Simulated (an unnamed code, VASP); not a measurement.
# TaP: VASP beside the unnamed code

One calculation is typed for both programs; each brings its own data sets. How far apart do they land? The cell is taken from a series of runs on this material, whose earlier steps may have relaxed, scaled, displaced or heated it; both programs get it as it stands.

Main program and level: unnamed code; plane waves, with VASP 6.6.1 beside it; PBE.

## Step 1: Set-up

The structure is tetragonal, space group I4_1md (No. 109). The conventional cell has a = 3.325 Å, b = 3.325 Å, c = 11.401 Å, α = 90.00°, β = 90.00°, γ = 90.00°. Nearest to Ta lie 6 P at 2.53 to 2.54 Å. Nearest to P lie 6 Ta at 2.53 to 2.54 Å. Farther neighbours are not listed.

## Step 2: unnamed code: relaxation of cell and atoms, PBE

The unnamed code runs on its default PAW (the set named soft_2) files.

The relaxed volume is the usual yardstick between codes: in a stiff, nearly cubic crystal its relative difference is about their pressure difference at one cell divided by the bulk modulus.

Input file input.yaml:

```yaml
crystal:
  lattice:
    - [-1.6624996, 1.6624996, 5.70069652]
    - [1.6624996, -1.6624996, 5.70069652]
    - [1.6624996, 1.6624996, -5.70069652]
  atoms:
    - { symbol: Ta, position: [0.74958442, 0.24958442, 0.5] }
    - { symbol: Ta, position: [0.99958442, 0.99958442, 0.0] }
    - { symbol: P, position: [0.16641757, 0.66641757, 0.5] }
    - { symbol: P, position: [0.41641757, 0.41641757, 0.0] }
kpoints:
  mp_grid: { grid: [14, 14, 14] }
hamiltonian:
  xc: pbe
scf:
  occupations: { method: gaussian, width: 0.1 }
output:
  forces: true
  stress: true
  eigenvalues: true
relax:
  adjacent_minimum: "off"
  f_tol: 0.005
  max_steps: 60
  cell: { stress_tol: 0.03 }
```

Command:

```console
dft run input.yaml --threads 4 --pin off --max-ram 8192MiB --backend cpu --events-out ev --progress --plain --runs-dir out
```

Numbers of over 12 decimals in the logs are rounded to 6 here.

The program printed:

```text
basis.fft_grid_basis auto: the FFT boxes are laid along the combinations [[1, 0, 1], [0, 1, 1], [0, 0, 1]] of the cell's own vectors, 3.325, 3.325 and 6.167 Å long. The dense box has 24×24×45 points. Along the cell's own vectors, as sized, it would have 45×45×45, 3.52 times as many. Of the 8 symmetry operations that the crystal satisfies within crystal.symmetry.tolerance (time reversal apart; of a slab, those that ke [...]
Engine: dft, aarch64-unknown-linux-gnu
Pseudopotentials: kind: paw
Pseudopotential: Ta, paw, valence charge 13, recommended cutoff 420 eV (normal), Ta.paw
Pseudopotential: P, paw, valence charge 5, recommended cutoff 420 eV (normal), P.paw
Functional definition: PBE
  parameter kappa = 0.804
  parameter beta = 0.066725
  exchange = pbe_x(kappa = kappa, mu = beta*pi^2/3)
  correlation = pbe_c(beta = beta)
Crystal: 4 atoms, lattice volume = 63.025 Å³
Basis set: ecut = 420 eV, 1215 PW (Γ), FFT grids on a1+a3, a2+a3, a3, exchange–correlation on 48×48×90 points (8 copies of the dense FFT grid, shifted against one another)
Bands: 22, of which v1, the nominal top of the filled ones, is band 18 counted from 1 (17 counted from 0)
Symmetry: 8 space group operations
Space group: I41md (ITA 109), of the structure as read, at distance tolerance 4.0e-5 Å
k-points: 244 of 2744 (time reversal used)
Non-local potential: Ta, projectors of the file, l = 0: 3, l = 1: 2, l = 2: 2, l = 3: 1
Non-local potential: P, projectors of the file, l = 0: 2, l = 1: 2, l = 2: 2
PAW form: soft (Blöchl's): semilocal exchange-correlation on the pseudo side does not see the compensation charge
PAW one-centre angular grid: Ta, 590 points (default); XC on 64 Gauss nodes
PAW one-centre angular grid: P, 110 points (default); XC on 64 Gauss nodes
Initial density: superposition of atomic densities (neutral atoms: chi_scale 0, normalization atom), corrected by the library's trained network
Initial wavefunctions: pseudopotential atomic-orbital guess
Functional: x = pbe(κ = 0.804, μ = 0.219515), c = pbe(β = 0.066725)
SCF iter   1: F=—  HF=-21379.710994 eV  |F-HF|=—  |Δ(HF+E_count)|=         —  Δρ=8.09e-3  dr2=3.52e-2  ethr=1.77e-3  ⟨swp⟩=5.3  Hψ=26445  notcnv=0
preconditioner: auto → Kerker (q_TF=auto, 2.485 Å⁻¹)  [metal: Δε(μ)=0.016 eV  Ē_g=7.235 eV  σ=0.100 eV  W_gap=0.09  n_scr=12 (ndim 8)  ℏωp=20.9 eV  f_vac=0.000  D(μ)=0.36/eV (n_scr^D=0)]
SCF iter   2: F=—  HF=-21379.707506 eV  |F-HF|=—  |Δ(HF+E_count)|=   3.49e-3  Δρ=4.31e-3  dr2=7.88e-3  ethr=9.77e-5  ⟨swp⟩=1.0  Hψ=7322  notcnv=0
SCF iter   3: F=—  HF=-21379.707522 eV  |F-HF|=—  |Δ(HF+E_count)|=   1.62e-5  Δρ=8.94e-4  dr2=3.64e-4  ethr=2.19e-5  ⟨swp⟩=2.1  Hψ=7193  notcnv=0
SCF iter   4: F=—  HF=-21379.707530 eV  |F-HF|=—  |Δ(HF+E_count)|=   8.34e-6  Δρ=1.23e-4  dr2=1.07e-5  ethr=1.01e-6  ⟨swp⟩=2.2  Hψ=7485  notcnv=0
SCF iter   5: F=—  HF=-21379.707528 eV  |F-HF|=—  |Δ(HF+E_count)|=   2.03e-6  Δρ=2.16e-5  dr2=2.61e-7  ethr=2.97e-8  ⟨swp⟩=2.0  Hψ=7664  notcnv=0
SCF iter   6: F=-21379.707528 eV  HF=-21379.707528 eV  |F-HF|=2.71e-9  |Δ(HF+E_count)|=   6.26e-8  Δρ=3.75e-6  dr2=8.64e-9  ethr=2.78e-10  ⟨swp⟩=5.3  Hψ=23728  notcnv=0
SCF 1 converged in 6 iterations: F = -21379.707528 eV  dr2 = 8.64e-9
  greatest PAW one-centre occupation: 0.999 electrons in one spin orbital (limit 2), on the Ta atom at site 1 (counted from 0), in its partial waves of l = 0
relax step   1: F+E_penalty+E_count = -21379.70752826 eV  Δ(F+E_penalty+E_count) = +0.000e0 eV  max|allowed force component| = 9.804e-3 eV/Å  Δτ_max = 0.0000 Å  P = +1.688 GPa  Ω = 63.025 Å³  (6 SCF iters, dr2 threshold 1.00e-7 eV, accepted)
[...]
relax step   2: F+E_penalty+E_count = -21379.70883624 eV  Δ(F+E_penalty+E_count) = -1.308e-3 eV  max|allowed force component| = 1.473e-2 eV/Å  Δτ_max = 0.0021 Å  P = -1.073 GPa  Ω = 63.833 Å³  energy of the carried Pulay correction = -2.474e-4 eV  (4 SCF iters, dr2 threshold 4.00e-7 eV, accepted)
[...]
relax step   3: F+E_penalty+E_count = -21379.71020946 eV  Δ(F+E_penalty+E_count) = -1.373e-3 eV  max|allowed force component| = 6.688e-4 eV/Å  Δτ_max = 0.0012 Å  P = -0.032 GPa  Ω = 63.527 Å³  energy of the carried Pulay correction = -1.541e-4 eV  (4 SCF iters, dr2 threshold 4.00e-7 eV, accepted)
[...]
relax step   4: F+E_penalty+E_count = -21379.71021736 eV  Δ(F+E_penalty+E_count) = -7.905e-6 eV  max|allowed force component| = 7.851e-4 eV/Å  Δτ_max = 0.0002 Å  P = +0.013 GPa  Ω = 63.510 Å³  energy of the carried Pulay correction = -1.490e-4 eV  (3 SCF iters, dr2 threshold 1.18e-8 eV, accepted)
[...]
relax step   5: F+E_penalty+E_count = -21379.71021679 eV  Δ(F+E_penalty+E_count) = +5.752e-7 eV  max|allowed force component| = 5.502e-5 eV/Å  Δτ_max = 0.0001 Å  P = +0.000 GPa  Ω = 63.515 Å³  energy of the carried Pulay correction = -1.505e-4 eV  (3 SCF iters, dr2 threshold 2.36e-9 eV, accepted)
[...]
relax step   6: F+E_penalty+E_count = -21379.71037667 eV  Δ(F+E_penalty+E_count) = -1.599e-4 eV  max|allowed force component| = 5.001e-5 eV/Å  Δτ_max = 0.0000 Å  P = +0.003 GPa  Ω = 63.515 Å³  stress off target by 3.55e-3 GPa  SCF on the basis re-selected at this cell (its energy is not comparable with the rows above)  (4 SCF iters)
basis re-selected at this cell: Δ(F+E_penalty+E_count) = -1.599e-4 eV, ΔP = +0.003 GPa vs the last step (what re-selecting the basis moved, of the pressure what is left beyond the Pulay correction that the steps carried, after the strain that the cell walked since its last selection, with what the two solves' SCF thresholds leave and, on support functions, any second-order correction that the steps lacked; it is no m [...]
SCF converged after 4 iterations
Free energy (F): -21379.710377 eV
Harris-Foulkes:  -21379.710377 eV  (|F-HF|=7.28e-12)
Internal energy: -21379.708549 eV  (E = F + TS)
E sigma→0 (E₀):  -21379.709463 eV
Entropy (-TS):   -0.001828 eV (-0.457 meV/atom)
Fermi energy:    15.884524 eV
--- Per-component energies (eV) ---
  E_band       = -215.198690
  E_kinetic    = 879.213322
  E_local      = -1416.516409  (includes V_loc(G=0)·N_el)
  E_nonlocal   = 96.069676
  E_hartree    = 501.618045
  E_xc         = -564.024974
  E_vxc        = -535.180896  (∫ρ·V_xc dr)
  E_paw        = -17932.436126  (= ΣΔE_a)
  E_vpaw       = -242.020809  (= ΣTr[D̂ρ^β])
  E_aug_tail   = 0.000327  (compensation charges beyond the density's cutoff)
  E_ewald      = -2943.632410
  E_smearing   = -0.001828  (= −TS)
  E_closure    = 0.000000  (closes the sum)
  Σ components = -21379.710377   (vs F -21379.710377, Δ=0.00e0)
--- Forces (eV/Å), atoms counted from 1 ---
  atom   1  Ta     0.00000000     0.00000000    -0.00005002
  atom   2  Ta    -0.00000000    -0.00000000    -0.00005002
  atom   3  P      0.00000000    -0.00000000     0.00005000
  atom   4  P     -0.00000000     0.00000000     0.00005000
  max |Σ_I F_I| component: 3.70e-8 eV/Å
--- Stress (GPa, compression-positive) ---
        0.003550       0.000000      -0.000000
        0.000000       0.003550       0.000000
       -0.000000       0.000000       0.002591
  P = ⅓ Tr σ = 0.0032 GPa (0.032 kbar)
--- Band table (eV; the first three rows and the last of 244) ---
  k-point 0: bands = [... 14 lower, 13.4260, 13.9421, 14.2536, 14.2536, 16.9206, 17.8634, 18.4618, 19.0518]
  k-point 1: bands = [... 14 lower, 13.2995, 13.7268, 14.3141, 14.5058, 16.6526, 17.4368, 18.6197, 18.6718]
  k-point 2: bands = [... 14 lower, 12.8438, 13.9108, 14.7393, 14.8789, 16.2512, 16.5840, 18.2991, 19.0447]
  k-point 243: bands = [... 14 lower, 12.9024, 12.9024, 14.9547, 14.9547, 17.3554, 17.3554, 18.6617, 18.6617]
--- Relaxed structure (5 steps of the walk, 5 accepted, 1 SCFs on fresh bases) ---
  F+E_penalty+E_count = -21379.71037667 eV   max|allowed force component| = 5.001e-5 eV/Å   (the final SCF, on the basis selected at the relaxed cell)
  cell:  # Å, volume = 63.5153 Å³
    - [-1.668285, 1.668285, 5.705295]
    - [1.668285, -1.668285, 5.705295]
    - [1.668285, 1.668285, -5.705295]
  atoms:
    - { symbol: Ta, position: [0.749502, 0.249502, 0.5] }
    - { symbol: Ta, position: [0.999502, 0.999502, 0] }
    - { symbol: P, position: [0.166500, 0.666500, 0.500000] }
    - { symbol: P, position: [0.416500, 0.416500, 0] }
```

Run time: 3.1 min. Hardware: 4 threads of Arm Neoverse N1, shared host; peak memory 0.67 GiB.

Reading the cycles: dr2 is the Hartree energy of the density residual (eV), the measure of convergence; HF is the Harris–Foulkes estimate of the energy, which meets the free energy F at convergence.

## Step 3: VASP: relaxation of cell and atoms, PBE

The same cell, functional, mesh and smearing now go to VASP, with its own data sets.

Lines of VASP's logs that name or quote its potential files are left out.

Input file INCAR:

```
SYSTEM = TaP
PREC = Accurate
ENCUT = 500
EDIFF = 1E-07
NELM = 120
ISMEAR = 0
SIGMA = 0.1
LREAL = .FALSE.
ALGO = Normal
GGA = PE
NBANDS = 22
LASPH = .TRUE.
LORBIT = 11
LWAVE = .FALSE.
LCHARG = .FALSE.
ISIF = 3
IBRION = 2
NSW = 80
EDIFFG = -0.005
GGA_COMPAT = .FALSE.
NELMIN = 4
KPAR = 2
```

Input file POSCAR:

```
TaP
1.0
   -1.6625000000      1.6625000000      5.7006970000
    1.6625000000     -1.6625000000      5.7006970000
    1.6625000000      1.6625000000     -5.7006970000
Ta P
2 2
Direct
    0.7495843710      0.2495843272      0.4999999562
    0.9995843710      0.9995843272      0.9999999562
    0.1664175231      0.6664174794      0.4999999562
    0.4164175231      0.4164174794      0.9999999562
```

Input file KPOINTS:

```
Automatic mesh
0
Gamma
14 14 14
0 0 0
```

Potentials, in the order of the species: Ta_pv and P (PBE family, release 64).

Command:

```console
mpirun -np 2 vasp_std
```

The program printed:

```text
[banner, memory and clock lines left out]
running    2 mpi-ranks, on    1 nodes
 distrk:  each k-point on    1 cores,    2 groups
 distr:  one band on    1 cores,    1 groups

 POSCAR found type information on POSCAR TaP
 POSCAR found :  2 types and       4 ions
 LDA part: xc-table for (Slater+PW92), standard interpolation
 POSCAR, INCAR and KPOINTS ok, starting setup
 FFT: planning ... GRIDC
 FFT: planning ... GRID_SOFT
 FFT: planning ... GRID
 WAVECAR not read
 entering main loop
       N       E                     dE             d eps       ncg     rms          rms(c)
DAV:   1     0.233712500442E+03    0.23371E+03   -0.16336E+04 10744   0.138E+03
DAV:   2    -0.299114703782E+02   -0.26362E+03   -0.25358E+03 12428   0.372E+02
DAV:   3    -0.401151300006E+02   -0.10204E+02   -0.99487E+01 13984   0.656E+01
DAV:   4    -0.402900806554E+02   -0.17495E+00   -0.17420E+00 13206   0.852E+00
DAV:   5    -0.402942935422E+02   -0.42129E-02   -0.42099E-02 13948   0.115E+00    0.252E+01
DAV:   6    -0.382878987286E+02    0.20064E+01   -0.63133E+00 13236   0.155E+01    0.113E+01
DAV:   7    -0.382007194296E+02    0.87179E-01   -0.59876E-01 14956   0.497E+00    0.351E+00
DAV:   8    -0.381838030260E+02    0.16916E-01   -0.54856E-02 13154   0.116E+00    0.297E-01
DAV:   9    -0.381834247407E+02    0.37829E-03   -0.47421E-03 13606   0.370E-01    0.152E-01
DAV:  10    -0.381834545502E+02   -0.29809E-04   -0.47871E-04 12910   0.187E-01    0.235E-02
DAV:  11    -0.381834477399E+02    0.68102E-05   -0.21085E-05 13596   0.385E-02    0.175E-02
DAV:  12    -0.381834442808E+02    0.34591E-05   -0.79178E-06 13062   0.216E-02    0.505E-03
DAV:  13    -0.381834443263E+02   -0.45495E-07   -0.36203E-07 12518   0.464E-03
   1 F= -.38183444E+02 E0= -.38182534E+02  d E =-.381834E+02
[...]
2 F= -.38174420E+02 E0= -.38173487E+02  d E =0.902445E-02
[...]
3 F= -.38186529E+02 E0= -.38185611E+02  d E =-.308446E-02
[...]
4 F= -.38186588E+02 E0= -.38185672E+02  d E =-.591027E-04
 trial-energy change:   -0.000059  1 .order   -0.000059   -0.000088   -0.000029
 step:   1.2628(harm=  1.2873)  dis= 0.00063  next Energy=   -38.186595 (dE=-0.657E-04)
 bond charge predicted
       N       E                     dE             d eps       ncg     rms          rms(c)
DAV:   1    -0.381866184825E+02   -0.30656E-04   -0.14834E-03 10820   0.271E-01    0.260E-02
DAV:   2    -0.381866008578E+02    0.17625E-04   -0.54719E-05 13262   0.556E-02    0.132E-02
DAV:   3    -0.381865952222E+02    0.56356E-05   -0.12448E-05 13934   0.240E-02    0.453E-03
DAV:   4    -0.381865952942E+02   -0.71966E-07   -0.12965E-06 13444   0.710E-03    0.332E-03
DAV:   5    -0.381865953481E+02   -0.53921E-07   -0.65808E-08  8566   0.173E-03
   5 F= -.38186595E+02 E0= -.38185680E+02  d E =-.665622E-04
 curvature:  -0.65 expect dE=-0.247E-05 dE for cont linesearch -0.432E-07
 trial: gam= 0.01166 g(F)=  0.343E-05 g(S)=  0.399E-06 ort = 0.262E-05 (trialstep = 0.946E+00)
 search vector abs. value=  0.390E-05
 reached required accuracy - stopping structural energy minimisation
```

Hardware: 2 MPI ranks of Intel Xeon Platinum 8488C (Sapphire Rapids), shared host.

OUTCAR, selected parts (step 3):

```text
ion  position               nearest neighbor table
   1  0.750  0.250  0.500-   4 2.53   4 2.53   3 2.54   3 2.54   3 2.54   3 2.54   2 3.30   2 3.30
                             2 3.30   2 3.30
   2  1.000  1.000  1.000-   3 2.53   3 2.53   4 2.54   4 2.54   4 2.54   4 2.54   1 3.30   1 3.30
                             1 3.30   1 3.30
   3  0.166  0.666  0.500-   2 2.53   2 2.53   1 2.54   1 2.54   1 2.54   1 2.54
   4  0.416  0.416  1.000-   1 2.53   1 2.53   2 2.54   2 2.54   2 2.54   2 2.54

  LATTYP: Found a body centered tetragonal cell.
 ALAT       =     3.3250000000
 C/A-ratio  =     3.4289906767

 Subroutine GETGRP returns: Found  8 space group operations
 (whereof  4 operations were pure point group operations)

The static configuration has the point symmetry C_2v.
 The point group associated with its full space group is C_4v.

 Found    244 irreducible k-points:

   k-points           NKPTS =    244   k-points in BZ     NKDIM =    244   number of bands    NBANDS=     22

   dimension x,y,z NGX =    48 NGY =   48 NGZ =   48
   dimension x,y,z NGXF=    96 NGYF=   96 NGZF=   96

   ENCUT  =  500.0 eV  36.75 Ry    6.06 a.u.  11.24 11.24 11.24*2*pi/ulx,y,z

   NELECT =      32.0000    total number of electrons

 k-points in reciprocal lattice and weights: Automatic mesh
   0.00000000  0.00000000  0.00000000       0.000
   0.07142857  0.00000000  0.00000000       0.003
   0.14285714  0.00000000  0.00000000       0.003
   0.21428571  0.00000000 -0.00000000       0.003
   0.28571429  0.00000000  0.00000000       0.003
   0.35714286  0.00000000  0.00000000       0.003
   0.42857143  0.00000000 -0.00000000       0.003
   0.50000000  0.00000000  0.00000000       0.001
   0.07142857  0.07142857 -0.00000000       0.003
[...]
-0.42857143 -0.42857143  0.42857143       0.001
   0.50000000  0.50000000  0.50000000       0.000

 average (electrostatic) potential at core
       1 -35.2052       2 -35.2052       3 -80.8931       4 -80.8932

 E-fermi :   7.7876

 k-point     1 :       0.0000    0.0000    0.0000
  band No.  band energies     occupation
    ...
     12       5.2594      2.00000
     13       5.3327      2.00000
     14       5.8480      2.00000
     15       6.1599      2.00000
     16       6.1599      2.00000
     17       8.8208      0.00000
     18       9.7619      0.00000
     19      10.3672      0.00000
     20      10.9729      0.00000
     21      11.0921      0.00000
    ...

 k-point     2 :       0.0714    0.0000    0.0000
  band No.  band energies     occupation
    ...
     12       5.2069      2.00000
     13       5.4104      2.00000
     14       5.7154      2.00000
     15       6.1385      2.00000
     16       6.3052      2.00000
     17       8.6994      0.00000
     18       9.5664      0.00000
     19      10.3875      0.00000
     20      10.6586      0.00000
     21      11.2779      0.00000
    ...

 k-point     3 :       0.1429    0.0000    0.0000
  band No.  band energies     occupation
    ...
     12       5.0689      2.00000
     13       5.5116      2.00000
     14       5.7699      2.00000
     15       6.0398      2.00000
     16       6.5749      2.00000
     17       8.4808      0.00000
     18       9.2442      0.00000
     19       9.9639      0.00000
     20      10.5287      0.00000
     21      11.2873      0.00000
    ...

  Total       -0.0020927     -0.0020927      0.0049341      0.0000000      0.0000000      0.0000000
  in kB       -0.0527646     -0.0527646      0.1244036      0.0000000      0.0000000      0.0000000
  external PRESSURE =       0.0062915 kB  Pullay stress =       0.0000000 kB

  energy-cutoff  :      500.00
  volume of cell :       63.55
      direct lattice vectors                 reciprocal lattice vectors
    -1.668577973  1.668577973  5.706004885     0.000000000  0.299656359  0.087626984
     1.668577973 -1.668577973  5.706004885     0.299656359  0.000000000  0.087626984
     1.668577973  1.668577973 -5.706004885     0.299656359  0.299656359  0.000000000

 POSITION                                       TOTAL-FORCE (eV/Angst)
 -----------------------------------------------------------------------------------
     -0.00000      1.66858      2.84748         0.000000     -0.000000     -0.004214
      1.66858      1.66858      5.70048        -0.000000      0.000000     -0.004214
      1.66858     -0.00000      1.89994         0.000000      0.000000      0.004214
      1.66858      1.66858     -0.95306        -0.000000     -0.000000      0.004214
 -----------------------------------------------------------------------------------
    total drift:                                0.000072      0.000004     -0.000065

  FREE ENERGIE OF THE ION-ELECTRON SYSTEM (eV)
  ---------------------------------------------------
  free  energy   TOTEN  =       -38.1865953481 eV

  energy  without entropy=      -38.1847649134  energy(sigma->0) =      -38.18568013

 reached required accuracy - stopping structural energy minimisation

 total charge
# of ion       s       p       d       tot
------------------------------------------
    1        0.289   6.189   2.401   8.878
    2        0.289   6.189   2.401   8.878
    3        1.010   1.562   0.000   2.572
    4        1.010   1.562   0.000   2.572
--------------------------------------------------
tot          2.597  15.501   4.802  22.900

[... 3 further parts left out ...]
```

CONTCAR:

```
TaP
   1.00000000000000
    -1.6685779729348855    1.6685779729348855    5.7060048853589675
     1.6685779729348855   -1.6685779729348855    5.7060048853589675
     1.6685779729348855    1.6685779729348855   -5.7060048853589675
  Ta              P
     2     2
Direct
     0.7495156854304210    0.2495156416304209    0.4999999561999999
     0.9995156854304210    0.9995156416304209    0.9999999561999999
     0.1664862086695780    0.6664861649695797    0.4999999561999999
     0.4164862086695779    0.4164861649695796    0.9999999561999999
```

The run keeps the 8 symmetry operations of its start, so it cannot find a distortion of lower symmetry.

## Step 4: Differences

Known differences besides the potentials themselves: the data sets hold 36 valence electrons in the unnamed code (on its default PAW (the set named soft_2) files) and 32 in VASP; the cutoff is 420 eV in the unnamed code and 500 eV in VASP; the unnamed code adds a Pulay correction to the stress that steers its cell, VASP none. Total energies have different zeros and are not compared.

Compared:

```
                                         quantity  unnamed  VASP  difference
                                      volume (Å³)   63.52  63.55     -0.05 %
edge a after relaxation, in the typed setting (Å)   6.174  6.175     -0.01 %
```

## Step 5: Results

| Item | Value |
| --- | --- |
| difference in volume (relaxation of cell and atoms, PBE) | -0.048 % |

In words: The difference in volume is -0.048 % (relaxation of cell and atoms, PBE), within the 1.2 % picked in this series as the mark of a large difference, as far as the stopping tolerances let one tell. The data sets hold unlike numbers of valence electrons (36 in the unnamed code and 32 in VASP), so part of the differences may come from the potentials. How closely two codes agree says nothing of how well the functional describes the real material.

[Lines on the potential files, build, host, timing and source positions are cut from VASP's logs without a mark.]

[Logs are printed without paths, hosts, clocks, repeated set-up lines and the standing remarks that a program may print on its own settings, such as how far it seeks lower states.]

[Hosts, paths, dates, database ids (printed as entryN), source tags and the programs' standing remarks are cut or masked in the printed files.]

[VASP runs that did not converge can be left out without a line of their own.]
